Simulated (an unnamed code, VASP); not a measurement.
# CuF2 (CuF2 monolayer) in two plane-wave programs

Wanted: the spread between two codes on one cell, functional and k mesh. The cell is taken from a series of runs on this material, whose earlier steps may have relaxed, scaled, displaced or heated it; both programs get it as it stands.

Calculated with the unnamed code; plane waves, with VASP 6.6.1 beside it; LDA, DFT+U.

### Step 1. Starting point

The cell holds 9 atoms: 3 Cu and 6 F. Its edges and angles: a = 3.733 Å, b = 11.198 Å, c = 15.000 Å, α = 90.0°, β = 90.0°, γ = 90.0°. It derives from CuF2. One layer cut from the bulk crystal, unrelaxed. Vacuum lies along c.

### Step 2. The unnamed code: single point, LDA, DFT+U, pair 1

The unnamed code runs on its default PAW (the set named soft_2) files.

A single point takes one fixed geometry, so differences don't come from the geometry; what else differs is listed under the comparison.

input.yaml reads:

```yaml
crystal:
  lattice:
    - [3.732798, 0.0, 0.0]
    - [0.0, 11.198394, 0.0]
    - [0.0, 0.0, 15.0]
  atoms:
    - { symbol: Cu, position: [0.0, 0.0, 0.5], spin: 1.0 }
    - { symbol: Cu, position: [0.0, 0.333333333, 0.5], spin: 1.0 }
    - { symbol: Cu, position: [0.0, 0.666666667, 0.5], spin: -1.0 }
    - { symbol: F, position: [0.5, 0.0, 0.5] }
    - { symbol: F, position: [0.5, 0.333333333, 0.5] }
    - { symbol: F, position: [0.5, 0.666666667, 0.5] }
    - { symbol: F, position: [0.0, 0.166666667, 0.5] }
    - { symbol: F, position: [0.0, 0.5, 0.5] }
    - { symbol: F, position: [0.0, 0.833333333, 0.5] }
magnetization:
  spin_polarized: true
kpoints:
  mp_grid: { grid: [9, 3, 1] }
hamiltonian:
  xc: lda
  hubbard:
    sites:
      - { species: Cu, l: d, u_eff: 9.0 }
      - { site: 0, l: d, u_eff: 9.0, starting_ns: [{ spin: up, occupation_matrix: cu1_major }, { spin: down, occupation_matrix: cu1_minor }] }
      - { site: 1, l: d, u_eff: 9.0, starting_ns: [{ spin: up, occupation_matrix: cu1_major }, { spin: down, occupation_matrix: cu1_minor }] }
      - { site: 2, l: d, u_eff: 9.0, starting_ns: [{ spin: up, occupation_matrix: cu1_minor }, { spin: down, occupation_matrix: cu1_major }] }
    projectors: ortho-atomic
    occupation_matrices:
      cu1_major:
        matrix:
          - [0.988, 0.0, 0.0, 0.0, 0.0]
          - [0.0, 0.996, 0.0, 0.0, 0.0]
          - [0.0, 0.0, 0.996, 0.0, 0.0]
          - [0.0, 0.0, 0.0, 0.992, 0.0]
          - [0.0, 0.0, 0.0, 0.0, 0.995]
      cu1_minor:
        matrix:
          - [0.987, 0.0, 0.0, 0.0, 0.0]
          - [0.0, 0.997, 0.0, 0.0, 0.0]
          - [0.0, 0.0, 0.997, 0.0, 0.0]
          - [0.0, 0.0, 0.0, 0.207, 0.0]
          - [0.0, 0.0, 0.0, 0.0, 0.996]
scf:
  occupations: { method: fermi_dirac, width: 0.05 }
output:
  eigenvalues: true
```

The run is started by

```sh
> dft run input.yaml --threads 4 --pin off --max-ram 8192MiB --backend cpu --events-out ev --progress --plain --runs-dir out
```

Numbers of over 12 decimals in the logs are rounded to 6 here.

Output:

```text
Engine: dft, aarch64-unknown-linux-gnu
Pseudopotentials: kind: paw
Pseudopotential: Cu, paw, valence charge 19, recommended cutoff 420 eV (normal), Cu.paw
Pseudopotential: F, paw, valence charge 7, recommended cutoff 420 eV (normal), F.paw
Functional definition: SPW92
  exchange = slater_x
  correlation = pw_c
Crystal: 9 atoms, lattice volume = 627.020 Å³
Basis set: ecut = 420 eV, 12235 PW (Γ)
Bands: 62, of which v1, the nominal top of the filled ones, is band 50 counted from 1 (49 counted from 0)
Symmetry: 8 space group operations
Space group: Pmmm (ITA 47), of the structure as read, at distance tolerance 8.6e-5 Å
Magnetic group: BNS 47.249 (UNI 347), of the structure as read, at distance tolerance 8.6e-5 Å
k-points: 10 of 27
Non-local potential: Cu, projectors of the file, l = 0: 3, l = 1: 2, l = 2: 3, l = 3: 1
Non-local potential: F, projectors of the file, l = 0: 2, l = 1: 2, l = 2: 1
PAW form: soft (Blöchl's): semilocal exchange-correlation on the pseudo side does not see the compensation charge
PAW frozen core: Cu, regenerated for the run's functional, and the local potential with it (the file was generated under x = pbe(κ = 0.804, μ = 0.219515), c = pbe(β = 0.066725))
PAW frozen core: F, regenerated for the run's functional, and the local potential with it (the file was generated under x = pbe(κ = 0.804, μ = 0.219515), c = pbe(β = 0.066725))
PAW one-centre angular grid: Cu, 590 points (default); XC on 64 Gauss nodes
PAW one-centre angular grid: F, 110 points (default); XC on 64 Gauss nodes
Initial density: superposition of atomic densities (neutral atoms: chi_scale 0, normalization atom)
Starting moments: Σ|m| = 3 μB on 3 of 9 sites
Initial wavefunctions: pseudopotential atomic-orbital guess
Functional: x = slater, c = lda
SCF iter   1: F=—  HF=-24430.913144 eV  |F-HF|=—  |Δ(HF+E_count)|=         —  Δρ=4.46e-2 (↑4.21e-2 ↓4.46e-2)  dr2=3.57e1  dr2_m=7.94e-1  M=1.000 μB ∫|m|=3.121 μB  β_m=1.00  ethr=3.10e-3  ⟨swp⟩=6.3  Hψ=4838  notcnv=0
preconditioner: auto → Resta (q_TF=auto, 2.006 Å⁻¹)  ε∞=1.7  [insulator: Δε(μ)=3.766 eV  Ē_g=14.843 eV  σ=0.050 eV  W_gap=1.00  n_scr=80 (ndim 8)  ℏωp=12.8 eV  f_vac=0.769  D(μ)=0.00/eV (n_scr^D=0)  ε∞_Penn≈1.7  vacuum switching on, ρ_ref=1.6e-2 e/Å³]
spin=Collinear: Resta preconditioning applied to the charge; magnetization (m = ρ↑ − ρ↓) channel mixes plain (no charge-response kernel on spin).
SCF iter   2: F=—  HF=-24421.199514 eV  |F-HF|=—  |Δ(HF+E_count)|=    9.71e0  Δρ=1.26e-2 (↑1.26e-2 ↓1.19e-2)  dr2=3.04e0  dr2_m=3.11e-2  M=1.000 μB ∫|m|=3.033 μB  β_m=0.30  ethr=3.10e-3  ⟨swp⟩=3.5  Hψ=2827  notcnv=0  defer=100
SCF iter   3: F=—  HF=-24420.145106 eV  |F-HF|=—  |Δ(HF+E_count)|=    1.05e0  Δρ=8.41e-3 (↑8.41e-3 ↓8.40e-3)  dr2=8.28e-1  dr2_m=3.71e-2  M=1.000 μB ∫|m|=2.997 μB  β_m=0.30  ethr=3.07e-3  ⟨swp⟩=2.2  Hψ=2000  notcnv=0  defer=103
SCF iter   4: F=—  HF=-24419.710410 eV  |F-HF|=—  |Δ(HF+E_count)|=   4.35e-1  Δρ=3.33e-3 (↑2.86e-3 ↓3.33e-3)  dr2=2.61e-2  dr2_m=3.75e-2  M=1.000 μB ∫|m|=2.967 μB  β_m=0.30  ethr=8.36e-4  ⟨swp⟩=3.0  Hψ=2036  notcnv=0  defer=103
SCF iter   5: F=—  HF=-24419.762562 eV  |F-HF|=—  |Δ(HF+E_count)|=   5.22e-2  Δρ=2.38e-3 (↑2.02e-3 ↓2.38e-3)  dr2=8.24e-3  dr2_m=2.39e-2  M=1.000 μB ∫|m|=2.961 μB  β_m=0.30  ethr=2.63e-5  ⟨swp⟩=2.4  Hψ=2323  notcnv=0  defer=90
SCF iter   6: F=—  HF=-24419.791335 eV  |F-HF|=—  |Δ(HF+E_count)|=   2.88e-2  Δρ=1.52e-3 (↑1.48e-3 ↓1.52e-3)  dr2=1.26e-3  dr2_m=1.24e-2  M=1.000 μB ∫|m|=2.962 μB  β_m=0.30  ethr=8.33e-6  ⟨swp⟩=2.0  Hψ=1669  notcnv=0  defer=90
SCF iter   7: F=—  HF=-24419.805003 eV  |F-HF|=—  |Δ(HF+E_count)|=   1.37e-2  Δρ=1.14e-3 (↑1.12e-3 ↓1.14e-3)  dr2=1.11e-4  dr2_m=7.28e-3  M=1.000 μB ∫|m|=2.960 μB  β_m=0.30  ethr=1.28e-6  ⟨swp⟩=2.0  Hψ=1963  notcnv=0  defer=90
SCF iter   8: F=—  HF=-24419.811917 eV  |F-HF|=—  |Δ(HF+E_count)|=   6.91e-3  Δρ=8.48e-4 (↑8.48e-4 ↓8.28e-4)  dr2=1.37e-5  dr2_m=4.03e-3  M=1.000 μB ∫|m|=2.960 μB  β_m=0.30  ethr=1.12e-7  ⟨swp⟩=2.0  Hψ=2137  notcnv=0  defer=90
Mixer restart at iter 8: flushing history
spin-set hold released at iteration 8 (site moments contracting): the magnetisation degrees of freedom join the quasi-Newton model from the next iteration; the mixer history was flushed
SCF iter   9: F=—  HF=-24419.815263 eV  |F-HF|=—  |Δ(HF+E_count)|=   3.35e-3  Δρ=6.44e-4 (↑6.42e-4 ↓6.44e-4)  dr2=1.48e-5  dr2_m=2.37e-3  M=1.000 μB ∫|m|=2.960 μB  β_m=0.65  ethr=1.39e-8  ⟨swp⟩=2.4  Hψ=2184  notcnv=0  defer=90
[...]
SCF iter  11: F=—  HF=-24419.819117 eV  |F-HF|=—  |Δ(HF+E_count)|=   4.11e-5  Δρ=8.51e-5 (↑7.60e-5 ↓8.51e-5)  dr2=5.37e-5  dr2_m=1.81e-5  M=1.000 μB ∫|m|=2.959 μB  β_m=0.69  ethr=1.39e-8  ⟨swp⟩=3.0  Hψ=2569  notcnv=0  defer=90
SCF iter  12: F=—  HF=-24419.819132 eV  |F-HF|=—  |Δ(HF+E_count)|=   1.51e-5  Δρ=4.47e-5 (↑3.61e-5 ↓4.47e-5)  dr2=1.47e-5  dr2_m=3.91e-6  M=1.000 μB ∫|m|=2.959 μB  β_m=0.85  ethr=1.39e-8  ⟨swp⟩=2.0  Hψ=2138  notcnv=0  defer=90
SCF iter  13: F=—  HF=-24419.819149 eV  |F-HF|=—  |Δ(HF+E_count)|=   1.68e-5  Δρ=3.61e-5 (↑3.61e-5 ↓3.14e-5)  dr2=1.33e-5  dr2_m=4.95e-7  M=1.000 μB ∫|m|=2.959 μB  β_m=0.72  ethr=1.39e-8  ⟨swp⟩=2.1  Hψ=2112  notcnv=0  defer=90
SCF iter  14: F=—  HF=-24419.819150 eV  |F-HF|=—  |Δ(HF+E_count)|=   8.50e-7  Δρ=1.12e-5 (↑1.12e-5 ↓7.77e-6)  dr2=4.90e-7  dr2_m=2.54e-7  M=1.000 μB ∫|m|=2.959 μB  β_m=0.86  ethr=1.35e-8  ⟨swp⟩=2.0  Hψ=2120  notcnv=0  defer=90
SCF iter  15: F=—  HF=-24419.819156 eV  |F-HF|=—  |Δ(HF+E_count)|=   6.66e-6  Δρ=1.93e-5 (↑1.70e-5 ↓1.93e-5)  dr2=4.41e-6  dr2_m=1.58e-7  M=1.000 μB ∫|m|=2.959 μB  β_m=0.86  ethr=4.94e-10  ⟨swp⟩=2.6  Hψ=2172  notcnv=0  defer=90
iter 16 did not close the SCF: its close was put off for the exchange–correlation potential of the local minority spin (scf_convergence_deferred on its scf_iter line)
SCF iter  16: F=-24419.819156 eV  HF=-24419.819156 eV  |F-HF|=5.83e-8  |Δ(HF+E_count)|=   2.48e-7  Δρ=2.27e-6 (↑1.78e-6 ↓2.27e-6)  dr2=5.79e-8  dr2_m=2.09e-9  M=1.000 μB ∫|m|=2.959 μB  β_m=0.85  ethr=1.01e-10  ⟨swp⟩=10.8  Hψ=5291  notcnv=0
iter 17 met the thresholds in force, and the SCF goes on: an eigenvalue changes by 5.60 meV, over its tolerance of 1.00 meV (output.eigenvalues, Limitations)
SCF iter  17: F=-24419.819156 eV  HF=-24419.819156 eV  |F-HF|=4.78e-8  |Δ(HF+E_count)|=   2.91e-8  Δρ=1.85e-6 (↑1.73e-6 ↓1.85e-6)  dr2=4.95e-8  dr2_m=1.85e-10  M=1.000 μB ∫|m|=2.959 μB  β_m=0.61  ethr=5.85e-11  ⟨swp⟩=2.0  Hψ=3728  notcnv=0
SCF iter  18: F=-24419.819156 eV  HF=-24419.819156 eV  |F-HF|=2.44e-10  |Δ(HF+E_count)|=   1.36e-8  Δρ=1.66e-7 (↑1.66e-7 ↓1.54e-7)  dr2=1.25e-10  dr2_m=6.54e-11  M=1.000 μB ∫|m|=2.959 μB  ethr=5.00e-11  ⟨swp⟩=1.0  Hψ=3204  notcnv=0
SCF 1 converged in 18 iterations: F = -24419.819156 eV  dr2 = 1.25e-10
  greatest PAW one-centre occupation: 1.000 electrons in one spin orbital (limit 2), on the Cu atom at site 2 (counted from 0), in its partial waves of l = 0
SCF converged after 18 iterations
an eigenvalue changed by more than its tolerance at an iteration that met the thresholds in force, so the SCF went on 1 time: the last check found none over its tolerance
Magnetization: 1.0000 μB (50.0000 up, 49.0000 down)
Absolute magnetization: 2.9080 μB (∫|ρ↑−ρ↓|, with the PAW one-centre terms)
Spin contamination: 0.9564 ħ² per cell (⟨S²⟩ above its minimum at these occupations)
Per-site moments (μB) at R_I (Å): [(0.795500, 0.769890), (0.795500, 0.769890), (-0.781423, 0.769890), (0.072496, 0.769890), (0.072496, 0.769890), (-0.069093, 0.769890), (0.074290, 0.769890), (0.00111743, 0.769890), (0.00111743, 0.769890)]
Free energy (F): -24419.819156 eV
Harris-Foulkes:  -24419.819156 eV  (|F-HF|=2.44e-10)
Internal energy: -24419.819156 eV  (E = F + TS)
E sigma→0 (E₀):  -24419.819156 eV
Fermi energy:    -4.776104 eV
--- Per-component energies (eV) ---
  E_band       = -2964.342772
  E_kinetic    = 2107.777208
  E_local      = -62624.294122  (includes V_loc(G=0)·N_el)
  E_nonlocal   = 1624.133293
  E_hartree    = 29350.174905
  E_xc         = -723.444725
  E_vxc        = -937.000649  (∫ρ·V_xc dr)
  E_hubbard    = 3.095965  (on-site DFT+U / exact-exchange correction)
  E_vhub       = -117.534619  (the Hubbard potential's part of the band-sum identity)
  E_paw        = -5884.478819  (= ΣΔE_a)
  E_vpaw       = -1717.786785  (= ΣTr[D̂ρ^β])
  E_aug_tail   = 0.012225  (compensation charges beyond the density's cutoff)
  E_ewald      = 11725.176422
  E_core_change = 2.028491  (= ΣΔE_core)
  E_smearing   = -0.000000  (= −TS)
  E_closure    = 0.000000  (closes the sum)
  Σ components = -24419.819156   (vs F -24419.819156, Δ=0.00e0)
--- Specified on-site occupations, and those of the state reported ---
  electrons in the specified blocks: 27.4530 specified, 27.4948 found
  site 2 (l=d) ↑: largest change of an orbital's occupation 0.0251; electrons 4.1840 specified, 4.2063 found; spectral distance 0.0222
  site 1 (l=d) ↓: largest change of an orbital's occupation 0.0131; electrons 4.1840 specified, 4.1954 found; spectral distance 0.0115
  site 0 (l=d) ↓: largest change of an orbital's occupation 0.0131; electrons 4.1840 specified, 4.1954 found; spectral distance 0.0115
  site 2 (l=d) ↓: largest change of an orbital's occupation 0.0027; electrons 4.9670 specified, 4.9649 found; spectral distance 0.0027
  site 0 (l=d) ↑: largest change of an orbital's occupation 0.0012; electrons 4.9670 specified, 4.9663 found; spectral distance 0.0013
  site 1 (l=d) ↑: largest change of an orbital's occupation 0.0012; electrons 4.9670 specified, 4.9663 found; spectral distance 0.0013
--- Band table (eV; the first three rows and the last of 20) ---
  k-point 0 ↑: bands = [... 46 lower, -6.8291, -6.8234, -6.7166, -6.7086, -3.5727, -0.8583, 0.8421, 0.9140, ... 8 higher]
  k-point 1 ↑: bands = [... 46 lower, -6.8324, -6.8129, -6.7651, -6.6765, -3.5680, -0.6301, -0.0003, 1.3722, ... 8 higher]
  k-point 2 ↑: bands = [... 46 lower, -6.8921, -6.8055, -6.6667, -6.6039, -3.3598, -0.6291, 0.9838, 1.0459, ... 8 higher]
  k-point 9 ↓: bands = [... 46 lower, -6.5492, -6.3795, -6.0758, -2.6733, -1.7956, 1.9255, 2.3018, 2.4981, ... 8 higher]
Occupation matrices written to <dir>
```

The job ended after 23 s (4 threads of Arm Neoverse V2, shared host; peak memory 1.5 GiB).

[end of part 1 of 3]

[Lines on the potential files, build, host, timing and source positions are cut from VASP's logs without a mark.]

[Logs are printed without paths, hosts, clocks, repeated set-up lines and the standing remarks that a program may print on its own settings, such as how far it seeks lower states.]

[Hosts, paths, dates, database ids (printed as entryN), source tags and the programs' standing remarks are cut or masked in the printed files.]

[VASP runs that did not converge can be left out without a line of their own.]
